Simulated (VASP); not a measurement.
# BaIrO3 (Pm-3m) in VASP: single point with LDA

Aim: the single point of BaIrO3 with LDA.

Everything below comes from runs of VASP 6.6.1. Logs are shortened: lines on timing, memory, paths and dates and some standing lists are left out, and cuts for length are marked.

## (1) The cell of the first run

The structure is cubic, space group Pm-3m (No. 221). The conventional cell has a = 4.101 Å, b = 4.101 Å, c = 4.101 Å, α = 90.00°, β = 90.00°, γ = 90.00°. Within 3.8 Å of Ba (site symmetry m-3m) lie 12 O at 2.90 Å and 8 Ir at 3.55 Å. Ir (site symmetry m-3m) has 6 O at 2.05 Å within 2.7 Å. Within 2.7 Å of O (site symmetry 4/mmm) lie 2 Ir at 2.05 Å.

## (2) Single point, LDA

INCAR reads:

```
ALGO = Normal
EDIFF = 1E-7
ENCUT = 520
GGA = CA
ISIF = 2
ISMEAR = -1
LASPH = True
LCHARG = False
LREAL = False
LWAVE = False
NBANDS = 26
NELM = 60
PREC = Accurate
SIGMA = 0.05
```

KPOINTS reads:

```
k-points
0
Gamma
  7 7 7
```

POSCAR reads:

```
BaIrO3
1.0
    4.1009000000      0.0000000000      0.0000000000
    0.0000000000      4.1009000000      0.0000000000
    0.0000000000      0.0000000000      4.1009000000
Ba Ir O
1 1 3
Direct
    0.5000000000      0.5000000000      0.5000000000
    0.0000000000      0.0000000000      0.0000000000
    0.5000000000      0.0000000000      0.0000000000
    0.0000000000      0.5000000000      0.0000000000
    0.0000000000      0.0000000000      0.5000000000
```

Potentials or basis: VASP PAW LDA potentials, release 64 (Ba_sv, Ir, O).

The run is started by

```
$ cat potpaw_LDA.64/Ba_sv/POTCAR potpaw_LDA.64/Ir/POTCAR potpaw_LDA.64/O/POTCAR > POTCAR
$ mpirun -np 1 vasp_std > vasp.out
```

OUTCAR:

```text
EDIFF = 1E-7
   ENCUT = 520
   GGA = CA
   ISIF = 2
   ISMEAR = -1
   LASPH = True
   LREAL = False
   NELM = 60
   PREC = Accurate

 ion  position               nearest neighbor table
   1  0.500  0.500  0.500-   3 2.90   4 2.90   5 2.90   3 2.90   4 2.90   3 2.90   5 2.90   3 2.90
                             4 2.90   5 2.90   4 2.90   5 2.90   2 3.55   2 3.55   2 3.55   2 3.55
   2  0.000  0.000  0.000-   3 2.05   4 2.05   5 2.05   5 2.05   4 2.05   3 2.05   1 3.55   1 3.55
                             1 3.55   1 3.55   1 3.55   1 3.55   1 3.55   1 3.55
   3  0.500  0.000  0.000-   2 2.05   2 2.05   1 2.90   1 2.90   1 2.90   1 2.90
   4  0.000  0.500  0.000-   2 2.05   2 2.05   1 2.90   1 2.90   1 2.90   1 2.90
   5  0.000  0.000  0.500-   2 2.05   2 2.05   1 2.90   1 2.90   1 2.90   1 2.90

  LATTYP: Found a simple cubic cell.
 ALAT       =     4.1009000000

  Lattice vectors:

 A1 = (   4.1009000000,   0.0000000000,   0.0000000000)
 A2 = (   0.0000000000,   4.1009000000,   0.0000000000)
 A3 = (   0.0000000000,   0.0000000000,   4.1009000000)

Analysis of symmetry for initial positions (statically):
=====================================================================
 Subroutine PRICEL returns:
 Original cell was already a primitive cell.

 Routine SETGRP: Setting up the symmetry group for a
 simple cubic supercell.

 Subroutine GETGRP returns: Found 48 space group operations
 (whereof 48 operations were pure point group operations)
 out of a pool of 48 trial point group operations.

The static configuration has the point symmetry O_h .

Analysis of symmetry for dynamics (positions and initial velocities):
=====================================================================
 Subroutine PRICEL returns:
 Original cell was already a primitive cell.

 Routine SETGRP: Setting up the symmetry group for a
 simple cubic supercell.

 Subroutine GETGRP returns: Found 48 space group operations
 (whereof 48 operations were pure point group operations)
 out of a pool of 48 trial point group operations.

The dynamic configuration has the point symmetry O_h .

 Subroutine INISYM returns: Found 48 space group operations
 (whereof 48 operations are pure point group operations),
 and found     1 'primitive' translations

----------------------------------------------------------------------------------------

[... 91 lines left out ...]
   ENCUT  =  520.0 eV  38.22 Ry    6.18 a.u.   7.62  7.62  7.62*2*pi/ulx,y,z
   NELM   =     60;   NELMIN=  2; NELMDL= -5     # of ELM steps
   EDIFF  = 0.1E-06   stopping-criterion for ELM
   LREAL  =      F    real-space projection
   EDIFFG = 0.1E-05   stopping-criterion for IOM
   NSW    =      0    number of steps for IOM
   IBRION =     -1    ionic relax: 0-MD 1-quasi-New 2-CG
   NFREE  =      0    steps in history (QN), initial steepest desc. (CG)
   ISIF   =      2    stress and relaxation
   ISYM   =      2    0-nonsym 1-usesym 2-fastsym
   POTIM  = 0.5000    time-step for ionic-motion
   TEBEG  =    0.0;   TEEND  =   0.0 temperature during run
   PSTRESS=    0.0 pullay stress
   NELECT =      37.0000    total number of electrons
   NUPDOWN=      -1.0000    fix difference up-down
   EMIN   =  10.00;   EMAX   =-10.00  energy-range for DOS
   EFERMI =   0.00;   METHOD = LEGACY
   ISMEAR =    -1;   SIGMA  =   0.05  broadening in eV -4-tet -1-fermi 0-gaus
   EFERMI_NEDOS =   21; number of points for ismear=-14 and -15
   IALGO  =     38    algorithm
   IMIX   =      4    mixing-type and parameters
     AMIX     =   0.40;   BMIX     =  1.00
     AMIX_MAG =   1.60;   BMIX_MAG =  1.00
  volume/ion in A,a.u.               =      13.79        93.08
  Fermi-wavevector in a.u.,A,eV,Ry     =   1.330239  2.513787 24.075983  1.769535
  Thomas-Fermi vector in A             =   2.459341
   LORBIT       =      0    0 simple, 1 ext, 2 COOP (PROOUT), +10 PAW based schemes
   GGA     = CA    functional components
   LHFCALC =     F    Hartree Fock is set to
   AEXX    =    0.0000 exact exchange contribution
   IVDW    =     0    specifies the selected vdW correction
   LEPSILON=     F    determine dielectric tensor
   LRPA    =     F    only Hartree local field effects (RPA)
 non-spin polarized calculation
  energy-cutoff  :      520.00
  volume of cell :       68.97
 maximum number of plane-waves:      1873
   NGX = 15   NGY = 15   NGZ = 15

 number of electron      36.9999984 magnetization

 Free energy of the ion-electron system (eV)
  ---------------------------------------------------
  ext. energy  EPLUGINS =         0.00000000
  ---------------------------------------------------
  free energy    TOTEN  =       -37.46470700 eV

  energy without entropy =      -37.41717036  energy(sigma->0) =      -37.44093868

 E-fermi :   4.3783     XC(G=0): -11.6545

 val. band max:        4.3709388418   @ k =   0.4286   0.2857   0.1429
 cond. band min:       4.3937254045   @ k =   0.2857   0.1429   0.0000
 fundamental gap:      0.0227865627
 Fermi energy:         4.3782707271

 k-point     1 :       0.0000    0.0000    0.0000
  band No.  band energies     occupation
      1     -21.8938      2.00000
      2     -14.2801      2.00000
      3     -13.5142      2.00000
      4     -13.5142      2.00000
      5      -7.0964      2.00000
      6      -7.0964      2.00000
[... 569 lines left out ...]
     25      12.4857      0.00000
     26      12.4857      0.00000

------------------------ aborting loop because EDIFF is reached ----------------------------------------

  FORCE on cell =-STRESS in cart. coord.  units (eV):
  Direction    XX          YY          ZZ          XY          YZ          ZX
  --------------------------------------------------------------------------------------
  -------------------------------------------------------------------------------------
  Total       -5.6613489     -5.6613489     -5.6613489      0.0000000      0.0000000     -0.0000000
  in kB     -131.5203531   -131.5203531   -131.5203531      0.0000000      0.0000000     -0.0000000
  external PRESSURE =    -131.5203531 kB  Pullay stress =       0.0000000 kB

 VOLUME and BASIS-vectors are now :
 -----------------------------------------------------------------------------
  energy-cutoff  :      520.00
  volume of cell :       68.97
      direct lattice vectors                 reciprocal lattice vectors
     4.100900000  0.000000000  0.000000000     0.243848911  0.000000000  0.000000000
     0.000000000  4.100900000  0.000000000     0.000000000  0.243848911  0.000000000
     0.000000000  0.000000000  4.100900000     0.000000000  0.000000000  0.243848911

 POSITION                                       TOTAL-FORCE (eV/Angst)
 -----------------------------------------------------------------------------------
      2.05045      2.05045      2.05045         0.000000      0.000000      0.000000
      0.00000      0.00000      0.00000         0.000000      0.000000      0.000000
      2.05045      0.00000      0.00000         0.000000      0.000000      0.000000
      0.00000      2.05045      0.00000         0.000000      0.000000      0.000000
      0.00000      0.00000      2.05045         0.000000      0.000000      0.000000
 -----------------------------------------------------------------------------------
    total drift:                                0.000000     -0.000000      0.000000

  FREE ENERGIE OF THE ION-ELECTRON SYSTEM (eV)
  ---------------------------------------------------
  free  energy   TOTEN  =       -37.4647070034 eV

  energy  without entropy=      -37.4171703581  energy(sigma->0) =      -37.44093868
```

OSZICAR:

```text
N       E                     dE             d eps       ncg     rms          rms(c)
DAV:   1     0.306141072060E+03    0.30614E+03   -0.18274E+04  1040   0.135E+03
DAV:   2    -0.166072561332E+02   -0.32275E+03   -0.30765E+03  1150   0.336E+02
DAV:   3    -0.437813101730E+02   -0.27174E+02   -0.26431E+02  1358   0.106E+02
DAV:   4    -0.449122132036E+02   -0.11309E+01   -0.11264E+01  1540   0.186E+01
DAV:   5    -0.449341563103E+02   -0.21943E-01   -0.21918E-01  1336   0.235E+00    0.310E+01
DAV:   6    -0.386331030770E+02    0.63011E+01   -0.35189E+01  1486   0.496E+01    0.212E+01
DAV:   7    -0.376736258327E+02    0.95948E+00   -0.61170E+00  1496   0.260E+01    0.963E+00
DAV:   8    -0.375002019811E+02    0.17342E+00   -0.78794E-01  1644   0.990E+00    0.361E+00
DAV:   9    -0.374715590703E+02    0.28643E-01   -0.47142E-02  1448   0.229E+00    0.113E+00
DAV:  10    -0.374650440671E+02    0.65150E-02   -0.12722E-02  1532   0.120E+00    0.133E-01
DAV:  11    -0.374647009662E+02    0.34310E-03   -0.15104E-03  1642   0.328E-01    0.670E-02
DAV:  12    -0.374647082080E+02   -0.72418E-05   -0.46650E-05  1246   0.523E-02    0.995E-03
DAV:  13    -0.374647072036E+02    0.10044E-05   -0.66901E-06  1528   0.319E-02    0.955E-03
DAV:  14    -0.374647070154E+02    0.18817E-06   -0.67146E-07  1452   0.893E-03    0.101E-03
DAV:  15    -0.374647070034E+02    0.12016E-07   -0.38380E-08   708   0.185E-03
   1 F= -.37464707E+02 E0= -.37440939E+02  d E =-.475366E-01
```

stdout:

```text
POSCAR found type information on POSCAR BaIrO
 POSCAR found :  3 types and       5 ions
 scaLAPACK will be used
 LDA part: xc-table for (Slater(with rela. corr.)+CA(PZ))
 , standard interpolation
 POSCAR, INCAR and KPOINTS ok, starting setup
 FFT: planning ... GRIDC
 FFT: planning ... GRID_SOFT
 FFT: planning ... GRID
 WAVECAR not read
 entering main loop
```

It took 30 s on 1 thread of AMD EPYC 7R13 (Zen 3), shared host; peak memory 0.14 GiB.

What came out:

* Free energy: -37.4647 eV
* Pressure: -13.2 GPa
* Band gap on the k mesh: zero (an odd number of electrons rules out a gap without spin polarisation)

Caveat: the cell stands under tension; spin-orbit coupling is left out, which moves the levels of the heavy elements; an odd number of electrons without spin polarisation forces a metal; a magnetic or distorted state may lie lower.
